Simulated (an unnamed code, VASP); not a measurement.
# BaTe: VASP beside the unnamed code, part 2 of 2

Aim: how closely do two programs agree when they are given the same cell, functional and k mesh?  The cell comes out of the VASP series on this material, whose earlier steps may have relaxed, scaled or displaced it; both programs get it as it stands.

VASP 6.6.1 and the unnamed code.

So far. Step 4 (Comparison): The walks stopped with 0.00 GPa left in the unnamed code and 0.00 GPa in VASP; each walk ends within a tolerance, so the volume difference is uncertain by about these residues over the bulk modulus, most in soft cells.

The database entry behind the starting cell differs from later determinations by our own check (about 0.2 % short), so it need not match the best structure at ambient conditions.

## Step 5: unnamed code: relaxation of cell and atoms, PBE

Level of this step: the unnamed code beside VASP: Kohn-Sham DFT, plane waves, PBE (unnamed code).

The relaxed volume is the usual yardstick between codes: its relative difference is about their pressure difference at one cell divided by the bulk modulus. The cell compared in this pair holds 87.79 Å³, against 84.62 Å³ for the pair before.

Contents of input.yaml:

```yaml
crystal:
  lattice:
    - [0.0, 3.5275864077, 3.5275864077]
    - [3.5275864077, 0.0, 3.5275864077]
    - [3.5275864077, 3.5275864077, 0.0]
  atoms:
    - { symbol: Ba, position: [0.0, 0.0, 0.0] }
    - { symbol: Te, position: [0.5, 0.5, 0.5] }
hamiltonian:
  xc: pbe
  pseudopotentials: { kind: paw }
kpoints:
  mp_grid: { grid: [6, 6, 6] }
scf:
  occupations: { method: gaussian, width: 0.03 }
relax:
  f_tol: 0.01
  max_steps: 60
  cell: { stress_tol: 0.05 }
output:
  forces: true
  stress: true
```

On the command line:

```console
$ dft run input.yaml --threads 4 --pin off --max-ram 9216MiB --backend cpu --events-out ev --progress --plain --runs-dir out
```

Numbers of over 12 decimals in the logs are rounded to 6 here.

The program printed:

```text
[...]
Crystal: 2 atoms, lattice volume = 87.794 Å³
Basis set: ecut = 420 eV, 1687 PW (Γ), exchange–correlation on 72×72×72 points (8 copies of the dense FFT grid, shifted against one another)
Bands: 17, of which v1, the nominal top of the filled ones, is band 13 counted from 1 (12 counted from 0)
Symmetry: 48 space group operations
[...]
k-points: 16 of 216
[...]
0.006772      -0.000000       0.000000
       -0.000000       0.006772      -0.000000
       -0.000000      -0.000000       0.006772
  P = ⅓ Tr σ = 0.0068 GPa (0.068 kbar)
--- Relaxed structure (2 steps of the walk, 2 accepted, 1 SCFs on fresh bases) ---
[...]
cell:  # Å, volume = 88.1304 Å³
    - [0, 3.532091, 3.532091]
    - [3.532091, 0, 3.532091]
    - [3.532091, 3.532091, 0]
  atoms:
    - { symbol: Ba, position: [0, 0, 0] }
    - { symbol: Te, position: [0.5, 0.5, 0.5] }
[key lines of the parts left out:]
SCF converged after 5 iterations
Free energy (F): -12933.137687 eV
Fermi energy:    6.938837 eV
```

Wall time 1.8 s (4 threads of Arm Neoverse V2, shared host); peak memory 0.38 GiB.

## Step 6: VASP: relaxation of cell and atoms, PBE

The same cell, functional, mesh and smearing now go to VASP, with its own data sets and cutoff.

Contents of INCAR:

```
SYSTEM = BaTe
PREC = Accurate
ENCUT = 450
EDIFF = 1E-06
NELM = 100
ISMEAR = 0
SIGMA = 0.03
LREAL = .FALSE.
ALGO = Normal
GGA = PE
NBANDS = 14
LORBIT = 11
LWAVE = .FALSE.
LCHARG = .FALSE.
KPAR = 4
IBRION = 2
NSW = 50
ISIF = 3
EDIFFG = -0.006
```

Contents of POSCAR:

```
BaTe
1.0
    0.0000000000      3.5275864077      3.5275864077
    3.5275864077      0.0000000000      3.5275864077
    3.5275864077      3.5275864077      0.0000000000
Ba Te
1 1
Direct
    0.0000000000      0.0000000000      0.0000000000
    0.5000000000      0.5000000000      0.5000000000
```

Contents of KPOINTS:

```
Automatic mesh
0
Gamma
6 6 6
0 0 0
```

Potentials, in the order of the species: Ba_sv and Te (PBE family, release 64).

On the command line:

```console
$ mpirun -np 4 vasp_std
```

The program printed:

```text
[banner, memory and clock lines left out]
running    4 mpi-ranks, on    1 nodes
[...]
LDA part: xc-table for (Slater+PW92), standard interpolation
 POSCAR, INCAR and KPOINTS ok, starting setup
[...]
entering main loop
       N       E                     dE             d eps       ncg     rms          rms(c)
DAV:   1     0.800371291038E+02    0.80037E+02   -0.58632E+03   448   0.854E+02
DAV:   2    -0.387812682743E+01   -0.83915E+02   -0.77193E+02   616   0.158E+02
DAV:   3    -0.861565007070E+01   -0.47375E+01   -0.47061E+01   576   0.408E+01
DAV:   4    -0.873039998417E+01   -0.11475E+00   -0.11471E+00   576   0.645E+00
[...]
DAV:  11    -0.862702459600E+01   -0.30316E-04   -0.66145E-05   516   0.461E-02    0.205E-02
DAV:  12    -0.862702310612E+01    0.14899E-05   -0.77835E-06   556   0.170E-02    0.509E-03
DAV:  13    -0.862702334148E+01   -0.23536E-06   -0.50273E-07   308   0.380E-03
   1 F= -.86270233E+01 E0= -.86270233E+01  d E =-.862702E+01
[...]
DAV:   4    -0.862855892662E+01   -0.81901E-04   -0.22591E-04   508   0.113E-01    0.756E-02
DAV:   5    -0.862862811642E+01   -0.69190E-04   -0.14350E-04   706   0.670E-02    0.201E-02
DAV:   6    -0.862862862102E+01   -0.50460E-06   -0.31670E-06   532   0.140E-02
   2 F= -.86286286E+01 E0= -.86286286E+01  d E =-.160528E-02
 trial-energy change:   -0.001605  1 .order   -0.001587   -0.003861    0.000688
 step:   0.8519(harm=  0.8488)  dis= 0.00000  next Energy=    -8.628679 (dE=-0.166E-02)
[...]
N       E                     dE             d eps       ncg     rms          rms(c)
DAV:   1    -0.862910111964E+01   -0.47300E-03   -0.11104E-02   574   0.681E-01    0.979E-02
DAV:   2    -0.862877284521E+01    0.32827E-03   -0.56314E-04   520   0.173E-01    0.469E-02
DAV:   3    -0.862866160713E+01    0.11124E-03   -0.38827E-04   678   0.117E-01    0.154E-02
DAV:   4    -0.862866531479E+01   -0.37077E-05   -0.48490E-06   484   0.167E-02    0.110E-02
DAV:   5    -0.862866934569E+01   -0.40309E-05   -0.30419E-06   576   0.978E-03    0.288E-03
DAV:   6    -0.862866960203E+01   -0.25635E-06   -0.12622E-07   224   0.276E-03
   3 F= -.86286696E+01 E0= -.86286696E+01  d E =-.164626E-02
[...]
reached required accuracy - stopping structural energy minimisation
```

From OUTCAR (step 6):

```text
  Total        0.0036261      0.0036261      0.0036261      0.0000000      0.0000000     -0.0000000
  in kB        0.0652409      0.0652409      0.0652409      0.0000000      0.0000000     -0.0000000
  external PRESSURE =       0.0652409 kB  Pullay stress =       0.0000000 kB

 POSITION                                       TOTAL-FORCE (eV/Angst)
 -----------------------------------------------------------------------------------
      0.00000      0.00000      0.00000         0.000000      0.000000      0.000000
      3.54433      3.54433      3.54433        -0.000000     -0.000000     -0.000000
 -----------------------------------------------------------------------------------
    total drift:                                0.000000      0.000000      0.000000

  FREE ENERGIE OF THE ION-ELECTRON SYSTEM (eV)
  ---------------------------------------------------
  free  energy   TOTEN  =        -8.6286696020 eV

  energy  without entropy=       -8.6286696020  energy(sigma->0) =       -8.62866960

[... 2 parts as in an earlier step ...]

[... 2 further parts left out ...]
[key lines of the parts left out:]
E-fermi :   2.1817
```

## Step 7: Side by side

The two programs side by side:

| quantity | unnamed code | VASP | difference |
| --- | --- | --- | --- |
| volume (Å³) | 88.13 | 89.05 | -1.03 % |
| edge a after relaxation, in the typed setting (Å) | 4.995 | 5.012 | -0.35 % |

The walks stopped with 0.01 GPa left in the unnamed code and 0.01 GPa in VASP; each walk ends within a tolerance, so the volume difference is uncertain by about these residues over the bulk modulus, most in soft cells.

## Step 8: Outcome

```
difference in volume (relaxation of cell and atoms, PBEsol) : -1.2 %
difference in volume (relaxation of cell and atoms, PBE)    : -1.0 %
```

**Reading.** The difference in volume is -1.2 % (relaxation of cell and atoms, PBEsol), at about the 1.2 % picked in this series as the mark of a large difference, as far as the stopping tolerances let one tell. Differences of this kind measure data sets and numerical settings, not the functional's error against experiment.

[Lines on the potential files, build, host, timing and source positions are cut from VASP's logs without a mark.]

[Logs are printed without paths, hosts, clocks, repeated set-up lines and the standing remarks that a program may print on its own settings, such as how far it seeks lower states.]

[Hosts, paths, dates, database ids (printed as entryN), source tags and the programs' standing remarks are cut or masked in the printed files.]
